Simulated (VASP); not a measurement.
# Ga3Cu (Pm-3m) in VASP: single point with r2SCAN

Aim: the single point of Ga3Cu with r2SCAN.

Everything below comes from runs of VASP 6.6.1. Logs are shortened: lines on timing, memory, paths and dates and some standing lists are left out, and cuts for length are marked.

### 1 The cell of the first run

The structure is cubic, space group Pm-3m (No. 221). Conventional cell: a = 4.035 Å, b = 4.035 Å, c = 4.035 Å, α = 90.00°, β = 90.00°, γ = 90.00°. Within 3.8 Å of Ga (site symmetry 4/mmm) lie 8 Ga at 2.85 Å and 4 Cu at 2.85 Å. Cu (site symmetry m-3m) has 12 Ga at 2.85 Å within 3.8 Å.

### 2 Single point, r2SCAN

POSCAR reads:

```
Ga3Cu
1.0
    4.0353330000      0.0000000000      0.0000000000
    0.0000000000      4.0353330000      0.0000000000
    0.0000000000      0.0000000000      4.0353330000
Ga Cu
3 1
Direct
    0.0000000000      0.5000000000      0.5000000000
    0.5000000000      0.0000000000      0.5000000000
    0.5000000000      0.5000000000      0.0000000000
    0.0000000000      0.0000000000      0.0000000000
```

INCAR.step1 reads:

```
SYSTEM = Ga3Cu
  PREC = Accurate
  ENCUT = 660
  ISMEAR = 0
  SIGMA = 0.05
  LREAL = .FALSE.
  LASPH = .TRUE.
  NELM = 120
  NBANDS = 33
  GGA = PE
  ALGO = Normal
  EDIFF = 1E-5
  LWAVE = .TRUE.
  LCHARG = .FALSE.
  GGA_COMPAT = .FALSE.
```

INCAR.step2 reads:

```
SYSTEM = Ga3Cu
  PREC = Accurate
  ENCUT = 660
  EDIFF = 1E-6
  ISMEAR = 0
  SIGMA = 0.05
  LREAL = .FALSE.
  LASPH = .TRUE.
  NELM = 120
  ALGO = Normal
  ISIF = 2
  LWAVE = .FALSE.
  LCHARG = .TRUE.
  METAGGA = R2SCAN
  LMIXTAU = .TRUE.
  LELF = .TRUE.
  LVHAR = .TRUE.
  NBANDS = 33
  ISTART = 1
  GGA_COMPAT = .FALSE.
```

KPOINTS reads:

```
Automatic mesh
0
G
  5 5 5
  0 0 0
```

Potentials or basis: VASP PAW PBE potentials, release 64 (Ga_d, Cu).

Command:

```console
$ cat potpaw_PBE.64/Ga_d/POTCAR potpaw_PBE.64/Cu/POTCAR > POTCAR
$ cp INCAR.step1 INCAR
$ mpirun -np 1 vasp_std > vasp.out
$ cp INCAR.step2 INCAR
$ mpirun -np 1 vasp_std > vasp.out
```

OUTCAR:

```text
SYSTEM = Ga3Cu
   PREC = Accurate
   ENCUT = 660
   EDIFF = 1E-6
   ISMEAR = 0
   LREAL = .FALSE.
   LASPH = .TRUE.
   NELM = 120
   ISIF = 2
   METAGGA = R2SCAN
   ISTART = 1

 ion  position               nearest neighbor table
   1  0.000  0.500  0.500-   2 2.85   3 2.85   4 2.85   3 2.85   4 2.85   2 2.85   4 2.85   4 2.85
                             2 2.85   3 2.85   3 2.85   2 2.85
   2  0.500  0.000  0.500-   1 2.85   3 2.85   4 2.85   3 2.85   4 2.85   1 2.85   3 2.85   3 2.85
                             1 2.85   4 2.85   4 2.85   1 2.85
   3  0.500  0.500  0.000-   1 2.85   2 2.85   4 2.85   1 2.85   2 2.85   2 2.85   4 2.85   2 2.85
                             1 2.85   4 2.85   1 2.85   4 2.85
   4  0.000  0.000  0.000-   1 2.85   2 2.85   3 2.85   1 2.85   2 2.85   1 2.85   3 2.85   1 2.85
                             2 2.85   3 2.85   2 2.85   3 2.85

  LATTYP: Found a simple cubic cell.
 ALAT       =     4.0353330000

  Lattice vectors:

 A1 = (   4.0353330000,   0.0000000000,   0.0000000000)
 A2 = (   0.0000000000,   4.0353330000,   0.0000000000)
 A3 = (   0.0000000000,   0.0000000000,   4.0353330000)

Analysis of symmetry for initial positions (statically):
=====================================================================
 Subroutine PRICEL returns:
 Original cell was already a primitive cell.

 Routine SETGRP: Setting up the symmetry group for a
 simple cubic supercell.

 Subroutine GETGRP returns: Found 48 space group operations
 (whereof 48 operations were pure point group operations)
 out of a pool of 48 trial point group operations.

The static configuration has the point symmetry O_h .

Analysis of symmetry for dynamics (positions and initial velocities):
=====================================================================
 Subroutine PRICEL returns:
 Original cell was already a primitive cell.

 Routine SETGRP: Setting up the symmetry group for a
 simple cubic supercell.

 Subroutine GETGRP returns: Found 48 space group operations
 (whereof 48 operations were pure point group operations)
 out of a pool of 48 trial point group operations.

The dynamic configuration has the point symmetry O_h .

 Subroutine INISYM returns: Found 48 space group operations
 (whereof 48 operations are pure point group operations),
 and found     1 'primitive' translations

----------------------------------------------------------------------------------------

                                     Primitive cell

  volume of cell :      65.7110

  direct lattice vectors                    reciprocal lattice vectors
     4.035333000  0.000000000  0.000000000     0.247811023  0.000000000  0.000000000
     0.000000000  4.035333000  0.000000000     0.000000000  0.247811023  0.000000000
     0.000000000  0.000000000  4.035333000     0.000000000  0.000000000  0.247811023

  length of vectors
     4.035333000  4.035333000  4.035333000     0.247811023  0.247811023  0.247811023

  position of ions in fractional coordinates (direct lattice)
     0.000000000  0.500000000  0.500000000
     0.500000000  0.000000000  0.500000000
     0.500000000  0.500000000  0.000000000
     0.000000000  0.000000000  0.000000000

  ion indices of the primitive-cell ions
   primitive index   ion index
                 1           1
                 2           2
                 3           3
                 4           4

----------------------------------------------------------------------------------------

 KPOINTS: Automatic mesh

Automatic generation of k-mesh.
 Grid dimensions read from file:
 generate k-points for:    5    5    5

 Generating k-lattice:

  Cartesian coordinates                     Fractional coordinates (reciprocal lattice)
     0.049562205  0.000000000  0.000000000     0.200000000  0.000000000  0.000000000
     0.000000000  0.049562205  0.000000000     0.000000000  0.200000000  0.000000000
     0.000000000  0.000000000  0.049562205     0.000000000  0.000000000  0.200000000

  Length of vectors
     0.049562205  0.049562205  0.049562205

  Shift w.r.t. Gamma in fractional coordinates (k-lattice)
     0.000000000  0.000000000  0.000000000

 Subroutine IBZKPT returns following result:
 ===========================================

 Found     10 irreducible k-points:

 Following reciprocal coordinates:
            Coordinates               Weight
  0.000000  0.000000  0.000000      1.000000
  0.200000  0.000000  0.000000      6.000000
  0.400000  0.000000  0.000000      6.000000
  0.200000  0.200000  0.000000     12.000000
  0.400000  0.200000  0.000000     24.000000
  0.400000  0.400000  0.000000     12.000000
  0.200000  0.200000  0.200000      8.000000
  0.400000  0.200000  0.200000     24.000000
  0.400000  0.400000  0.200000     24.000000
  0.400000  0.400000  0.400000      8.000000
   k-points           NKPTS =     10   k-points in BZ     NKDIM =     10   number of bands    NBANDS=     33
   number of dos      NEDOS =    301   number of ions     NIONS =      4
   total plane-waves  NPLWV =  46656
   dimension x,y,z NGX =    36 NGY =   36 NGZ =   36
   dimension x,y,z NGXF=    72 NGYF=   72 NGZF=   72
   ions per type =               3   1
   NGX,Y,Z   is equivalent  to a cutoff of  14.83, 14.83, 14.83 a.u.
   NGXF,Y,Z  is equivalent  to a cutoff of  29.66, 29.66, 29.66 a.u.
 SYSTEM =  Ga3Cu
   PREC   = accura    normal or accurate (medium, high low for compatibility)
   ISTART =      1    job   : 0-new  1-cont  2-samecut
   ICHARG =      0    charge: 1-file 2-atom 10-const
   ISPIN  =      1    spin polarized calculation?
   LNONCOLLINEAR =      F non collinear calculations
   LSORBIT =      F    spin-orbit coupling
   LASPH  =      T    aspherical Exc in radial PAW
   ENCUT  =  660.0 eV  48.51 Ry    6.96 a.u.   8.45  8.45  8.45*2*pi/ulx,y,z
   NELM   =    120;   NELMIN=  2; NELMDL=  0     # of ELM steps
   EDIFF  = 0.1E-05   stopping-criterion for ELM
   LREAL  =      F    real-space projection
   EDIFFG = 0.1E-04   stopping-criterion for IOM
   NSW    =      0    number of steps for IOM
   IBRION =     -1    ionic relax: 0-MD 1-quasi-New 2-CG
   NFREE  =      0    steps in history (QN), initial steepest desc. (CG)
   ISIF   =      2    stress and relaxation
   ISYM   =      2    0-nonsym 1-usesym 2-fastsym
   POTIM  = 0.5000    time-step for ionic-motion
   TEBEG  =    0.0;   TEEND  =   0.0 temperature during run
   PSTRESS=    0.0 pullay stress
   NELECT =      50.0000    total number of electrons
   NUPDOWN=      -1.0000    fix difference up-down
   EMIN   =  10.00;   EMAX   =-10.00  energy-range for DOS
   EFERMI =   0.00;   METHOD = LEGACY
   ISMEAR =     0;   SIGMA  =   0.05  broadening in eV -4-tet -1-fermi 0-gaus
   EFERMI_NEDOS =   21; number of points for ismear=-14 and -15
   IALGO  =     38    algorithm
   IMIX   =      4    mixing-type and parameters
     AMIX     =   0.40;   BMIX     =  1.00
     AMIX_MAG =   1.60;   BMIX_MAG =  1.00
  volume/ion in A,a.u.               =      16.43       110.86
  Fermi-wavevector in a.u.,A,eV,Ry     =   1.494579  2.824344 30.392224  2.233765
  Thomas-Fermi vector in A             =   2.606833
   LORBIT       =      0    0 simple, 1 ext, 2 COOP (PROOUT), +10 PAW based schemes
   METAGGA = R2SCAN    functional components
   LHFCALC =     F    Hartree Fock is set to
   AEXX    =    0.0000 exact exchange contribution
   IVDW    =     0    specifies the selected vdW correction
   LEPSILON=     F    determine dielectric tensor
   LRPA    =     F    only Hartree local field effects (RPA)
 non-spin polarized calculation
 Gauss-broadening in eV      SIGMA  =   0.05
  energy-cutoff  :      660.00
  volume of cell :       65.71
 maximum number of plane-waves:      2542
 NGX is ok and might be reduce to    36
   NGX = 17   NGY = 17   NGZ = 17

 number of electron      50.0000005 magnetization

 Free energy of the ion-electron system (eV)
  ---------------------------------------------------
  ext. energy  EPLUGINS =         0.00000000
  ---------------------------------------------------
  free energy    TOTEN  =       -44.53398594 eV

  energy without entropy =      -44.53119092  energy(sigma->0) =      -44.53258843

 E-fermi :   6.3929     XC(G=0): -12.6858

 val. band max:        6.2388085037   @ k =   0.2000   0.2000   0.0000
 cond. band min:       6.4335365361   @ k =   0.4000   0.2000   0.0000
 fundamental gap:      0.1947280325
 Fermi energy:         6.3928661088

 k-point     1 :       0.0000    0.0000    0.0000
  band No.  band energies     occupation
      1      -9.4619      2.00000
      2      -9.4316      2.00000
      3      -9.4316      2.00000
      4      -9.4316      2.00000
      5      -9.2849      2.00000
      6      -9.2849      2.00000
[... 25 lines left out ...]
     32      13.8636      0.00000
     33      13.8636      0.00000

 k-point     2 :       0.2000    0.0000    0.0000
  band No.  band energies     occupation
      1      -9.4242      2.00000
      2      -9.4219      2.00000
      3      -9.3912      2.00000
      4      -9.3912      2.00000
      5      -9.2760      2.00000
      6      -9.2527      2.00000
[... 25 lines left out ...]
     32      13.6372      0.00000
     33      13.6372      0.00000

 k-point     3 :       0.4000    0.0000    0.0000
  band No.  band energies     occupation
      1      -9.4049      2.00000
      2      -9.3464      2.00000
      3      -9.2828      2.00000
      4      -9.2828      2.00000
      5      -9.2544      2.00000
      6      -9.1820      2.00000
[... 25 lines left out ...]
     32      14.7937      0.00000
     33      14.7937      0.00000

 k-point     4 :       0.2000    0.2000    0.0000
  band No.  band energies     occupation
      1      -9.3993      2.00000
      2      -9.3972      2.00000
      3      -9.3672      2.00000
      4      -9.3565      2.00000
      5      -9.2565      2.00000
      6      -9.2300      2.00000
[... 169 lines left out ...]
     32      13.5131      0.00000
     33      15.2973      0.00000

 k-point     9 :       0.4000    0.4000    0.2000
  band No.  band energies     occupation
      1      -9.3463      2.00000
      2      -9.3003      2.00000
      3      -9.2894      2.00000
      4      -9.2720      2.00000
      5      -9.2592      2.00000
      6      -9.2133      2.00000
[... 25 lines left out ...]
     32      15.5718      0.00000
     33      16.5465      0.00000

 k-point    10 :       0.4000    0.4000    0.4000
  band No.  band energies     occupation
      1      -9.3610      2.00000
      2      -9.3271      2.00000
      3      -9.3271      2.00000
      4      -9.3226      2.00000
      5      -9.2583      2.00000
      6      -9.2583      2.00000
[... 25 lines left out ...]
     32      17.8330      0.00000
     33      17.8330      0.00000

------------------------ aborting loop because EDIFF is reached ----------------------------------------

  FORCE on cell =-STRESS in cart. coord.  units (eV):
  Direction    XX          YY          ZZ          XY          YZ          ZX
  --------------------------------------------------------------------------------------
  -------------------------------------------------------------------------------------
  Total       -1.1870828     -1.1870828     -1.1870828     -0.0000000     -0.0000000      0.0000000
  in kB      -28.9436610    -28.9436610    -28.9436610     -0.0000000     -0.0000000      0.0000000
  external PRESSURE =     -28.9436610 kB  Pullay stress =       0.0000000 kB

 VOLUME and BASIS-vectors are now :
 -----------------------------------------------------------------------------
  energy-cutoff  :      660.00
  volume of cell :       65.71
      direct lattice vectors                 reciprocal lattice vectors
     4.035333000  0.000000000  0.000000000     0.247811023  0.000000000  0.000000000
     0.000000000  4.035333000  0.000000000     0.000000000  0.247811023  0.000000000
     0.000000000  0.000000000  4.035333000     0.000000000  0.000000000  0.247811023

 POSITION                                       TOTAL-FORCE (eV/Angst)
 -----------------------------------------------------------------------------------
      0.00000      2.01767      2.01767         0.000000      0.000000      0.000000
      2.01767      0.00000      2.01767         0.000000      0.000000      0.000000
      2.01767      2.01767      0.00000         0.000000      0.000000      0.000000
      0.00000      0.00000      0.00000         0.000000      0.000000      0.000000
 -----------------------------------------------------------------------------------
    total drift:                                0.000000      0.000000      0.000000

  FREE ENERGIE OF THE ION-ELECTRON SYSTEM (eV)
  ---------------------------------------------------
  free  energy   TOTEN  =       -44.5339859353 eV

  energy  without entropy=      -44.5311909196  energy(sigma->0) =      -44.53258843
```

It took 1.7 min on 1 thread of Intel Xeon 8481C, shared host; peak memory 0.22 GiB.

Results:

- Free energy: -44.5340 eV
- Pressure: -2.9 GPa
- Band gap on the k mesh: zero (bands 25 and 26 overlap by 3.30 eV)

Caveat: the PAW data sets were made with another functional, which shifts forces and pressure a little.

The gap in the log of VASP goes by the Fermi energy; the results here count the filled bands.